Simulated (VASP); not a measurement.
# LiCuO2: X-ray absorption with a core hole

Aim: an X-ray absorption edge of LiCuO2 by the supercell core-hole method. The cell has space group C2/m, a computed entry that need not be the common form of this compound. The start is a computed cell from the Materials Project.

Main program and level: VASP 6.6.1; LDA, DFT+U (Cu d 7 eV), spin-polarised from an antiferromagnetic start; plane waves and PAW (O, Cu, O, Li_sv), in the first sound run; inputs show where later runs differ.

## 1. The starting structure

The structure is monoclinic, space group C2/m (No. 12). Conventional cell: a = 5.706 Å, b = 2.697 Å, c = 5.512 Å, α = 90.00°, β = 119.43°, γ = 90.00°. Nearest to O lie 2 Cu at 1.83 Å and 3 Li at 2.11 to 2.12 Å. Cu has 4 O at 1.83 Å nearest. Li has 6 O at 2.11 to 2.12 Å nearest. Farther neighbours and most contacts between anions are not listed.

Structure file:

```cif
data_structure
_symmetry_space_group_name_H-M 'C2/m'
_symmetry_Int_Tables_number 12
_cell_length_a 5.7058
_cell_length_b 2.6971
_cell_length_c 5.5119
_cell_angle_alpha 90.000
_cell_angle_beta 119.433
_cell_angle_gamma 90.000
_cell_volume 73.88
loop_
_atom_site_label
_atom_site_type_symbol
_atom_site_symmetry_multiplicity
_atom_site_Wyckoff_symbol
_atom_site_fract_x
_atom_site_fract_y
_atom_site_fract_z
_atom_site_occupancy
O1 O 4 i 0.57528 0.00000 0.25214 1
Cu1 Cu 2 a 0.00000 0.00000 0.00000 1
Li1 Li 2 c 0.50000 0.50000 0.50000 1
```

## 2. Supercell without a hole

The cell without a hole gives, with ICORELEVEL = 1, the Kohn-Sham core levels of the initial state. It is a supercell, which puts a hole 5.0 Å from its nearest image.

The input, INCAR:

```
SYSTEM = LiCuO2
PREC = Accurate
ENCUT = 500
EDIFF = 1E-05
NELM = 100
ISMEAR = 0
SIGMA = 0.05
LREAL = .FALSE.
ALGO = Normal
GGA = CA
NBANDS = 76
ISPIN = 2
MAGMOM = 0 1 1 -1 -1 0 0 0 0 0 0 0 0 0 0 0
LDAU = .TRUE.
LDAUTYPE = 2
LDAUL = -1 2 -1 -1
LDAUU = 0 7 0 0
LDAUJ = 0 0 0 0
LDAUPRINT = 1
LASPH = .TRUE.
LMAXMIX = 4
LWAVE = .FALSE.
LCHARG = .FALSE.
KPAR = 2
NCORE = 4
ICORELEVEL = 1
```

The input, POSCAR:

```
LiCuO2
1.0
    0.1442853166      1.3485729266      4.8004951112
    0.0000000000     -5.3942917064      0.0000000000
    5.7058163214      0.0000000000      0.0000000000
O Cu O Li
1 4 7 4
Direct
    0.2521442000      0.5630360500      0.4492049500
    0.0000000000      0.5000000000      0.0000000000
    0.0000000000      0.0000000000      0.0000000000
    0.0000000000      0.7500000000      0.5000000000
    0.0000000000      0.2500000000      0.5000000000
    0.2521442000      0.0630360500      0.4492049500
    0.2521442000      0.8130360500      0.9492049500
    0.2521442000      0.3130360500      0.9492049500
    0.7478558000      0.6869639500      0.0507950500
    0.7478558000      0.1869639500      0.0507950500
    0.7478558000      0.9369639500      0.5507950500
    0.7478558000      0.4369639500      0.5507950500
    0.5000000000      0.6250000000      0.7500000000
    0.5000000000      0.1250000000      0.7500000000
    0.5000000000      0.8750000000      0.2500000000
    0.5000000000      0.3750000000      0.2500000000
```

The input, KPOINTS:

```
Automatic mesh
0
Gamma
3 3 3
0 0 0
```

The projector-augmented-wave data sets are O, Cu, O and Li_sv (PBE family, release 64).

The run is started by

```sh
mpirun -np 8 vasp_std
```

What it wrote:

```text
[banner, memory and clock lines left out]
running    8 mpi-ranks, on    1 nodes
 distrk:  each k-point on    4 cores,    2 groups
 distr:  one band on    4 cores,    1 groups

 POSCAR found type information on POSCAR O CuO Li
 POSCAR found :  4 types and      16 ions
|                                                                             |
|               ----> ADVICE to this user running VASP <----                  |
|                                                                             |
|     You enforced a specific xc type in the INCAR file but a different       |
|     [... a line on the potential file left out ...]
|     I HOPE YOU KNOW WHAT YOU ARE DOING!                                     |
|                                                                             |

 LDA part: xc-table for (Slater(with rela. corr.)+CA(PZ))
 , standard interpolation
 POSCAR, INCAR and KPOINTS ok, starting setup
 FFT: planning ... GRIDC
 FFT: planning ... GRID_SOFT
 FFT: planning ... GRID
 WAVECAR not read
 entering main loop
       N       E                     dE             d eps       ncg     rms          rms(c)
DAV:   1     0.135892061890E+04    0.13589E+04   -0.43088E+04  4424   0.188E+03
DAV:   2     0.200636449465E+03   -0.11583E+04   -0.10366E+04  4344   0.526E+02
DAV:   3    -0.690605315600E+02   -0.26970E+03   -0.25241E+03  4480   0.227E+02
DAV:   4    -0.997596191010E+02   -0.30699E+02   -0.30049E+02  6300   0.793E+01
DAV:   5    -0.102187570369E+03   -0.24280E+01   -0.23959E+01  8184   0.201E+01    0.361E+01
DAV:   6    -0.976784732581E+02    0.45091E+01   -0.14448E+02  6616   0.223E+02    0.272E+01
DAV:   7    -0.822046792998E+02    0.15474E+02   -0.56929E+01  6056   0.110E+02    0.596E+00
DAV:   8    -0.826361911557E+02   -0.43151E+00   -0.60845E+00  5952   0.107E+01    0.366E+00
DAV:   9    -0.826175560914E+02    0.18635E-01   -0.37188E-01  7764   0.858E+00    0.919E-01
DAV:  10    -0.826303884530E+02   -0.12832E-01   -0.10734E-01  6848   0.284E+00    0.285E-01
DAV:  11    -0.826333721378E+02   -0.29837E-02   -0.14841E-02  5992   0.810E-01    0.167E-01
DAV:  12    -0.826337140677E+02   -0.34193E-03   -0.14095E-03  7000   0.558E-01    0.778E-02
DAV:  13    -0.826338552530E+02   -0.14119E-03   -0.56303E-04  6816   0.398E-01    0.285E-02
DAV:  14    -0.826338792466E+02   -0.23994E-04   -0.22485E-04  6392   0.177E-01    0.158E-02
DAV:  15    -0.826338812759E+02   -0.20293E-05   -0.36710E-05  4032   0.753E-02
   1 F= -.82633881E+02 E0= -.82633881E+02  d E =-.635142E-13  mag=     0.0000
```

Run time: 23 s. Hardware: 8 MPI ranks of Intel Xeon 6975P-C (Granite Rapids), shared host; peak memory 1.4 GiB; 2.9 min of CPU time.

The logs omit lines about the potential files and the build; timing stands in the text.

OUTCAR, selected parts (step 2):

```text
ion  position               nearest neighbor table
   1  0.252  0.563  0.449-   4 1.83   5 1.83  15 2.11  16 2.11  13 2.12
   2  0.000  0.500  0.000-   8 1.83   7 1.83   9 1.83  10 1.83   3 2.70   3 2.70
   3  0.000  0.000  0.000-   7 1.83   8 1.83   9 1.83  10 1.83   2 2.70   2 2.70
   4  0.000  0.750  0.500-   1 1.83   6 1.83  11 1.83  12 1.83   5 2.70   5 2.70
   5  0.000  0.250  0.500-   6 1.83   1 1.83  11 1.83  12 1.83   4 2.70   4 2.70
   6  0.252  0.063  0.449-   5 1.83   4 1.83  16 2.11  15 2.11  14 2.12
   7  0.252  0.813  0.949-   3 1.83   2 1.83  14 2.11  13 2.11  15 2.12
   8  0.252  0.313  0.949-   2 1.83   3 1.83  13 2.11  14 2.11  16 2.12
   9  0.748  0.687  0.051-   2 1.83   3 1.83  15 2.11  16 2.11  13 2.12
  10  0.748  0.187  0.051-   2 1.83   3 1.83  15 2.11  16 2.11  14 2.12
  11  0.748  0.937  0.551-   4 1.83   5 1.83  13 2.11  14 2.11  15 2.12
  12  0.748  0.437  0.551-   4 1.83   5 1.83  13 2.11  14 2.11  16 2.12
  13  0.500  0.625  0.750-  11 2.11  12 2.11   8 2.11   7 2.11   9 2.12   1 2.12
  14  0.500  0.125  0.750-  11 2.11  12 2.11   7 2.11   8 2.11  10 2.12   6 2.12
  15  0.500  0.875  0.250-   9 2.11  10 2.11   1 2.11   6 2.11  11 2.12   7 2.12
  16  0.500  0.375  0.250-   9 2.11  10 2.11   6 2.11   1 2.11  12 2.12   8 2.12

  LATTYP: Found a triclinic cell.
 ALAT       =     4.9884086143
 B/A-ratio  =     1.2588389084
 C/A-ratio  =     1.1438149443
 COS(alpha) =     0.0229768219
 COS(beta)  =     0.0289241174
 COS(gamma) =     0.5621547735

 Subroutine GETGRP returns: Found  1 space group operations
 (whereof  1 operations were pure point group operations)

The static configuration has the point symmetry C_1 .

 Found     14 irreducible k-points:

   k-points           NKPTS =     14   k-points in BZ     NKDIM =     14   number of bands    NBANDS=     76

   dimension x,y,z NGX =    36 NGY =   40 NGZ =   42
   dimension x,y,z NGXF=    72 NGYF=   80 NGZF=   84

   ENCUT  =  500.0 eV  36.75 Ry    6.06 a.u.   9.10  9.84 10.40*2*pi/ulx,y,z

   NELECT =     104.0000    total number of electrons

 k-points in reciprocal lattice and weights: Automatic mesh
   0.00000000  0.00000000  0.00000000       0.037
   0.33333333  0.00000000  0.00000000       0.074
   0.00000000  0.33333333  0.00000000       0.074
   0.33333333  0.33333333  0.00000000       0.074
  -0.33333333  0.33333333  0.00000000       0.074
   0.00000000  0.00000000  0.33333333       0.074
   0.33333333  0.00000000  0.33333333       0.074
  -0.33333333  0.00000000  0.33333333       0.074
   0.00000000  0.33333333  0.33333333       0.074
[...]
0.33333333 -0.33333333  0.33333333       0.074
  -0.33333333 -0.33333333  0.33333333       0.074

atom =   2  type =  2  l = 2

 onsite density matrix

spin component  1

  0.9716  0.0659 -0.0000 -0.0000 -0.0000
  0.0659  0.6908  0.0001  0.0000  0.0000
 -0.0000  0.0001  0.9886 -0.0000  0.0098
 -0.0000  0.0000 -0.0000  0.9848 -0.0034
 -0.0000  0.0000  0.0098 -0.0034  0.9795

spin component  2

  0.9716  0.0659 -0.0000 -0.0000 -0.0000
  0.0659  0.6911  0.0001  0.0000  0.0000
 -0.0000  0.0001  0.9886 -0.0000  0.0098
 -0.0000  0.0000 -0.0000  0.9848 -0.0034
 -0.0000  0.0000  0.0098 -0.0034  0.9795

 occupancies and eigenvectors

  o =  0.6761  v =  0.2177 -0.9760  0.0002  0.0001  0.0000  0.0000  0.0000  0.0000  0.0000  0.0000      0.0000  0.0000  0.0000  0.0000  0.0000  0.0000  0.0000  0.0000  0.0000  0.0000
  o =  0.6764  v =  0.0000  0.0000  0.0000  0.0000  0.0000  0.2177 -0.9760  0.0002  0.0001  0.0000      0.0000  0.0000  0.0000  0.0000  0.0000  0.0000  0.0000  0.0000  0.0000  0.0000
  o =  0.9726  v = -0.0001  0.0000  0.5062 -0.2315 -0.8307  0.0000  0.0000  0.0000  0.0000  0.0000      0.0000  0.0000  0.0000  0.0000  0.0000  0.0000  0.0000  0.0000  0.0000  0.0000
  o =  0.9726  v =  0.0000  0.0000  0.0000  0.0000  0.0000  0.0001 -0.0000 -0.5055  0.2311  0.8313      0.0000  0.0000  0.0000  0.0000  0.0000  0.0000  0.0000  0.0000  0.0000  0.0000
  o =  0.9851  v =  0.0000  0.0000  0.0000  0.0000  0.0000  0.0006  0.0003  0.2773  0.9558 -0.0971      0.0000  0.0000  0.0000  0.0000  0.0000  0.0000  0.0000  0.0000  0.0000  0.0000
  o =  0.9851  v = -0.0010 -0.0004 -0.2771 -0.9559  0.0975  0.0000  0.0000  0.0000  0.0000  0.0000      0.0000  0.0000  0.0000  0.0000  0.0000  0.0000  0.0000  0.0000  0.0000  0.0000
  o =  0.9863  v =  0.0000  0.0000  0.0000  0.0000  0.0000  0.9760  0.2177 -0.0000 -0.0006 -0.0000      0.0000  0.0000  0.0000  0.0000  0.0000  0.0000  0.0000  0.0000  0.0000  0.0000
  o =  0.9863  v =  0.9760  0.2177 -0.0002 -0.0010  0.0000  0.0000  0.0000  0.0000  0.0000  0.0000      0.0000  0.0000  0.0000  0.0000  0.0000  0.0000  0.0000  0.0000  0.0000  0.0000
  o =  0.9952  v =  0.0000  0.0000  0.0000  0.0000  0.0000  0.0001 -0.0001 -0.8170  0.1814 -0.5473      0.0000  0.0000  0.0000  0.0000  0.0000  0.0000  0.0000  0.0000  0.0000  0.0000
  o =  0.9952  v = -0.0001  0.0001  0.8167 -0.1809  0.5481  0.0000  0.0000  0.0000  0.0000  0.0000      0.0000  0.0000  0.0000  0.0000  0.0000  0.0000  0.0000  0.0000  0.0000  0.0000

atom =   3  type =  2  l = 2

 onsite density matrix

spin component  1

  0.9716  0.0659 -0.0000 -0.0000 -0.0000
  0.0659  0.6909  0.0001  0.0000  0.0000
 -0.0000  0.0001  0.9886 -0.0000  0.0098
 -0.0000  0.0000 -0.0000  0.9848 -0.0034
 -0.0000  0.0000  0.0098 -0.0034  0.9795

spin component  2

  0.9716  0.0659 -0.0000 -0.0000 -0.0000
  0.0659  0.6911  0.0000  0.0000  0.0000
 -0.0000  0.0000  0.9886 -0.0000  0.0098
 -0.0000  0.0000 -0.0000  0.9848 -0.0034
 -0.0000  0.0000  0.0098 -0.0034  0.9795

 occupancies and eigenvectors

  o =  0.6762  v =  0.2177 -0.9760  0.0002  0.0001  0.0000  0.0000  0.0000  0.0000  0.0000  0.0000      0.0000  0.0000  0.0000  0.0000  0.0000  0.0000  0.0000  0.0000  0.0000  0.0000
  o =  0.6764  v =  0.0000  0.0000  0.0000  0.0000  0.0000  0.2177 -0.9760  0.0002  0.0001  0.0000      0.0000  0.0000  0.0000  0.0000  0.0000  0.0000  0.0000  0.0000  0.0000  0.0000
  o =  0.9726  v =  0.0001 -0.0000 -0.5063  0.2315  0.8307  0.0000  0.0000  0.0000  0.0000  0.0000      0.0000  0.0000  0.0000  0.0000  0.0000  0.0000  0.0000  0.0000  0.0000  0.0000
  o =  0.9726  v =  0.0000  0.0000  0.0000  0.0000  0.0000 -0.0001 -0.0000  0.5055 -0.2312 -0.8313      0.0000  0.0000  0.0000  0.0000  0.0000  0.0000  0.0000  0.0000  0.0000  0.0000
  o =  0.9851  v =  0.0000  0.0000  0.0000  0.0000  0.0000  0.0006  0.0003  0.2775  0.9558 -0.0972      0.0000  0.0000  0.0000  0.0000  0.0000  0.0000  0.0000  0.0000  0.0000  0.0000
  o =  0.9851  v =  0.0009  0.0003  0.2771  0.9559 -0.0975  0.0000  0.0000  0.0000  0.0000  0.0000      0.0000  0.0000  0.0000  0.0000  0.0000  0.0000  0.0000  0.0000  0.0000  0.0000
[...]
o =  0.9952  v =  0.0000  0.0000  0.0000  0.0000  0.0000 -0.0000  0.0001  0.8166 -0.1808  0.5481      0.0000  0.0000  0.0000  0.0000  0.0000  0.0000  0.0000  0.0000  0.0000  0.0000

atom =   5  type =  2  l = 2

 onsite density matrix

spin component  1

spin component  2

 occupancies and eigenvectors

  o =  0.6761  v =  0.0000  0.0000  0.0000  0.0000  0.0000  0.2177 -0.9760  0.0002  0.0001  0.0000      0.0000  0.0000  0.0000  0.0000  0.0000  0.0000  0.0000  0.0000  0.0000  0.0000
  o =  0.6764  v =  0.2177 -0.9760  0.0002  0.0001  0.0000  0.0000  0.0000  0.0000  0.0000  0.0000      0.0000  0.0000  0.0000  0.0000  0.0000  0.0000  0.0000  0.0000  0.0000  0.0000
  o =  0.9726  v =  0.0000  0.0000  0.0000  0.0000  0.0000 -0.0001 -0.0000  0.5064 -0.2316 -0.8306      0.0000  0.0000  0.0000  0.0000  0.0000  0.0000  0.0000  0.0000  0.0000  0.0000
  o =  0.9726  v =  0.0001 -0.0000 -0.5055  0.2312  0.8313  0.0000  0.0000  0.0000  0.0000  0.0000      0.0000  0.0000  0.0000  0.0000  0.0000  0.0000  0.0000  0.0000  0.0000  0.0000
  o =  0.9851  v = -0.0005 -0.0003 -0.2774 -0.9558  0.0971  0.0000  0.0000  0.0000  0.0000  0.0000      0.0000  0.0000  0.0000  0.0000  0.0000  0.0000  0.0000  0.0000  0.0000  0.0000
  o =  0.9851  v =  0.0000  0.0000  0.0000  0.0000  0.0000 -0.0009 -0.0003 -0.2772 -0.9559  0.0975      0.0000  0.0000  0.0000  0.0000  0.0000  0.0000  0.0000  0.0000  0.0000  0.0000
  o =  0.9863  v =  0.9760  0.2177 -0.0002 -0.0005 -0.0001  0.0000  0.0000  0.0000  0.0000  0.0000      0.0000  0.0000  0.0000  0.0000  0.0000  0.0000  0.0000  0.0000  0.0000  0.0000
  o =  0.9863  v =  0.0000  0.0000  0.0000  0.0000  0.0000  0.9760  0.2177 -0.0002 -0.0009 -0.0000      0.0000  0.0000  0.0000  0.0000  0.0000  0.0000  0.0000  0.0000  0.0000  0.0000
  o =  0.9952  v =  0.0000  0.0002  0.8170 -0.1815  0.5473  0.0000  0.0000  0.0000  0.0000  0.0000      0.0000  0.0000  0.0000  0.0000  0.0000  0.0000  0.0000  0.0000  0.0000  0.0000
  o =  0.9952  v =  0.0000  0.0000  0.0000  0.0000  0.0000 -0.0000  0.0001  0.8166 -0.1809  0.5482      0.0000  0.0000  0.0000  0.0000  0.0000  0.0000  0.0000  0.0000  0.0000  0.0000

 the core state eigenenergies are
   1-  1s   -502.5078
   2-  1s  -8845.5369  2s  -1057.9234  2p   -912.3805  3s   -109.1503  3p    -66.4956

   3-  1s  -8845.5353  2s  -1057.9219  2p   -912.3789  3s   -109.1493  3p    -66.4946

   4-  1s  -8845.5363  2s  -1057.9229  2p   -912.3799  3s   -109.1500  3p    -66.4953

   5-  1s  -8845.5385  2s  -1057.9250  2p   -912.3821  3s   -109.1513  3p    -66.4965

   6-  1s   -502.5082
   7-  1s   -502.5083
   8-  1s   -502.5077
   9-  1s   -502.5083
  10-  1s   -502.5076
  11-  1s   -502.5082
  12-  1s   -502.5078
  13-
  14-
  15-
  16-

 E-fermi :   2.7985

 spin component 1
 k-point     1 :       0.0000    0.0000    0.0000
  band No.  band energies     occupation
    ...
     48       1.7303      1.00000
     49       1.7612      1.00000
     50       1.7614      1.00000
     51       1.9921      1.00000
     52       2.4092      1.00000
     53       3.8705      0.00000
     54       3.8716      0.00000
     55       4.2116      0.00000
     56       4.4200      0.00000
     57       7.7059      0.00000
    ...

 k-point     2 :       0.3333    0.0000    0.0000
  band No.  band energies     occupation
    ...
     48       1.4971      1.00000
     49       1.7210      1.00000
     50       1.7691      1.00000
     51       1.9385      1.00000
     52       2.4122      1.00000
     53       3.7235      0.00000
     54       4.0427      0.00000
     55       4.4672      0.00000
     56       4.5587      0.00000
     57       8.2671      0.00000
    ...

 k-point     3 :       0.0000    0.3333    0.0000
  band No.  band energies     occupation
    ...
     48       1.5582      1.00000
     49       1.7573      1.00000
     50       1.8026      1.00000
     51       2.0788      1.00000
     52       2.2270      1.00000
     53       3.8230      0.00000
     54       3.8617      0.00000
     55       3.9181      0.00000
     56       3.9203      0.00000
     57       8.5742      0.00000
    ...

 k-point     4 :       0.3333    0.3333    0.0000
  band No.  band energies     occupation
    ...
     48       1.6834      1.00000
     49       1.8026      1.00000
     50       1.8105      1.00000
     51       2.0788      1.00000
     52       2.2985      1.00000
     53       3.6052      0.00000
     54       3.7056      0.00000
     55       3.8230      0.00000
     56       3.8617      0.00000
     57       9.0420      0.00000
    ...

 k-point     5 :      -0.3333    0.3333    0.0000
  band No.  band energies     occupation
    ...
     48       1.7017      1.00000
     49       1.7246      1.00000
     50       1.9500      1.00000
     51       1.9952      1.00000
     52       2.2520      1.00000
     53       3.0445      0.00000
     54       3.3024      0.00000
     55       3.7651      0.00000
     56       3.7741      0.00000
     57       8.8212      0.00000
    ...

 k-point     6 :       0.0000    0.0000    0.3333
  band No.  band energies     occupation
    ...
     48       1.8216      1.00000
     49       1.8627      1.00000
     50       1.9348      1.00000
     51       2.0029      1.00000
     52       2.1530      1.00000
     53       3.6791      0.00000
     54       4.0415      0.00000
     55       4.2612      0.00000
     56       4.3655      0.00000
     57       8.3637      0.00000
    ...

  Total       -4.5056767    -12.0707633    -10.9104622     -0.0051032     -0.0044869      0.7468161
  in kB      -48.8576264   -130.8901818   -118.3083739     -0.0553372     -0.0486543      8.0981538
  external PRESSURE =     -99.3520607 kB  Pullay stress =       0.0000000 kB

  energy-cutoff  :      500.00
  volume of cell :      147.75
      direct lattice vectors                 reciprocal lattice vectors
     0.144285317  1.348572927  4.800495111     0.000000000  0.000000000  0.208311846
     0.000000000 -5.394291706  0.000000000     0.000000000 -0.185381150  0.052077962
     5.705816321  0.000000000  0.000000000     0.175259760  0.000000000 -0.005267667

 POSITION                                       TOTAL-FORCE (eV/Angst)
 -----------------------------------------------------------------------------------
      2.59946     -2.69715      1.21042         0.124706     -0.000530     -0.664069
      0.00000     -2.69715      0.00000         0.000016      0.000108     -0.000049
      0.00000      0.00000      0.00000         0.000017     -0.000116     -0.000057
      2.85291     -4.04572      0.00000        -0.000011     -0.000003      0.000023
      2.85291     -1.34857      0.00000        -0.000018     -0.000026      0.000034
      2.59946     -0.00000      1.21042         0.124671      0.000556     -0.663997
      5.45237     -4.04572      1.21042         0.124681     -0.000121     -0.664552
      5.45237     -1.34857      1.21042         0.124760      0.000058     -0.664757
      0.39773     -2.69715      3.59008        -0.124695     -0.000169      0.664670
      0.39773      0.00000      3.59008        -0.124808      0.000203      0.664801
      3.25064     -4.04572      3.59008        -0.124636      0.000553      0.663929
      3.25064     -1.34857      3.59008        -0.124684     -0.000492      0.664181
      4.35150     -2.69715      2.40025         0.000428     -0.000381      0.000076
      4.35150      0.00000      2.40025        -0.000112      0.000367     -0.000196
      1.49860     -4.04572      2.40025        -0.000248      0.000170     -0.000105
      1.49860     -1.34857      2.40025        -0.000067     -0.000178      0.000068
 -----------------------------------------------------------------------------------
    total drift:                               -0.000055      0.000013     -0.000138

  FREE ENERGIE OF THE ION-ELECTRON SYSTEM (eV)
  ---------------------------------------------------
  free  energy   TOTEN  =       -82.6338812759 eV

  energy  without entropy=      -82.6338812759  energy(sigma->0) =      -82.63388128

[... 6 further parts left out ...]
```

The magnetic state follows from one typed start and may not be the lowest. The PAW data sets were made with PBE, though LDA sets exist; this is a small mismatch.

This step gave:

- free energy (TOTEN): -82.6339 eV
- Fermi energy: 2.799 eV
- pressure: -9.935 GPa

[end of part 1 of 3]

[Lines on the potential files, build, host, timing and source positions are cut from VASP's logs without a mark.]

[Logs are printed without paths, hosts, clocks, repeated set-up lines and the standing remarks that a program may print on its own settings, such as how far it seeks lower states.]

[Hosts, paths, dates, database ids (printed as entryN), source tags and the programs' standing remarks are cut or masked in the printed files.]
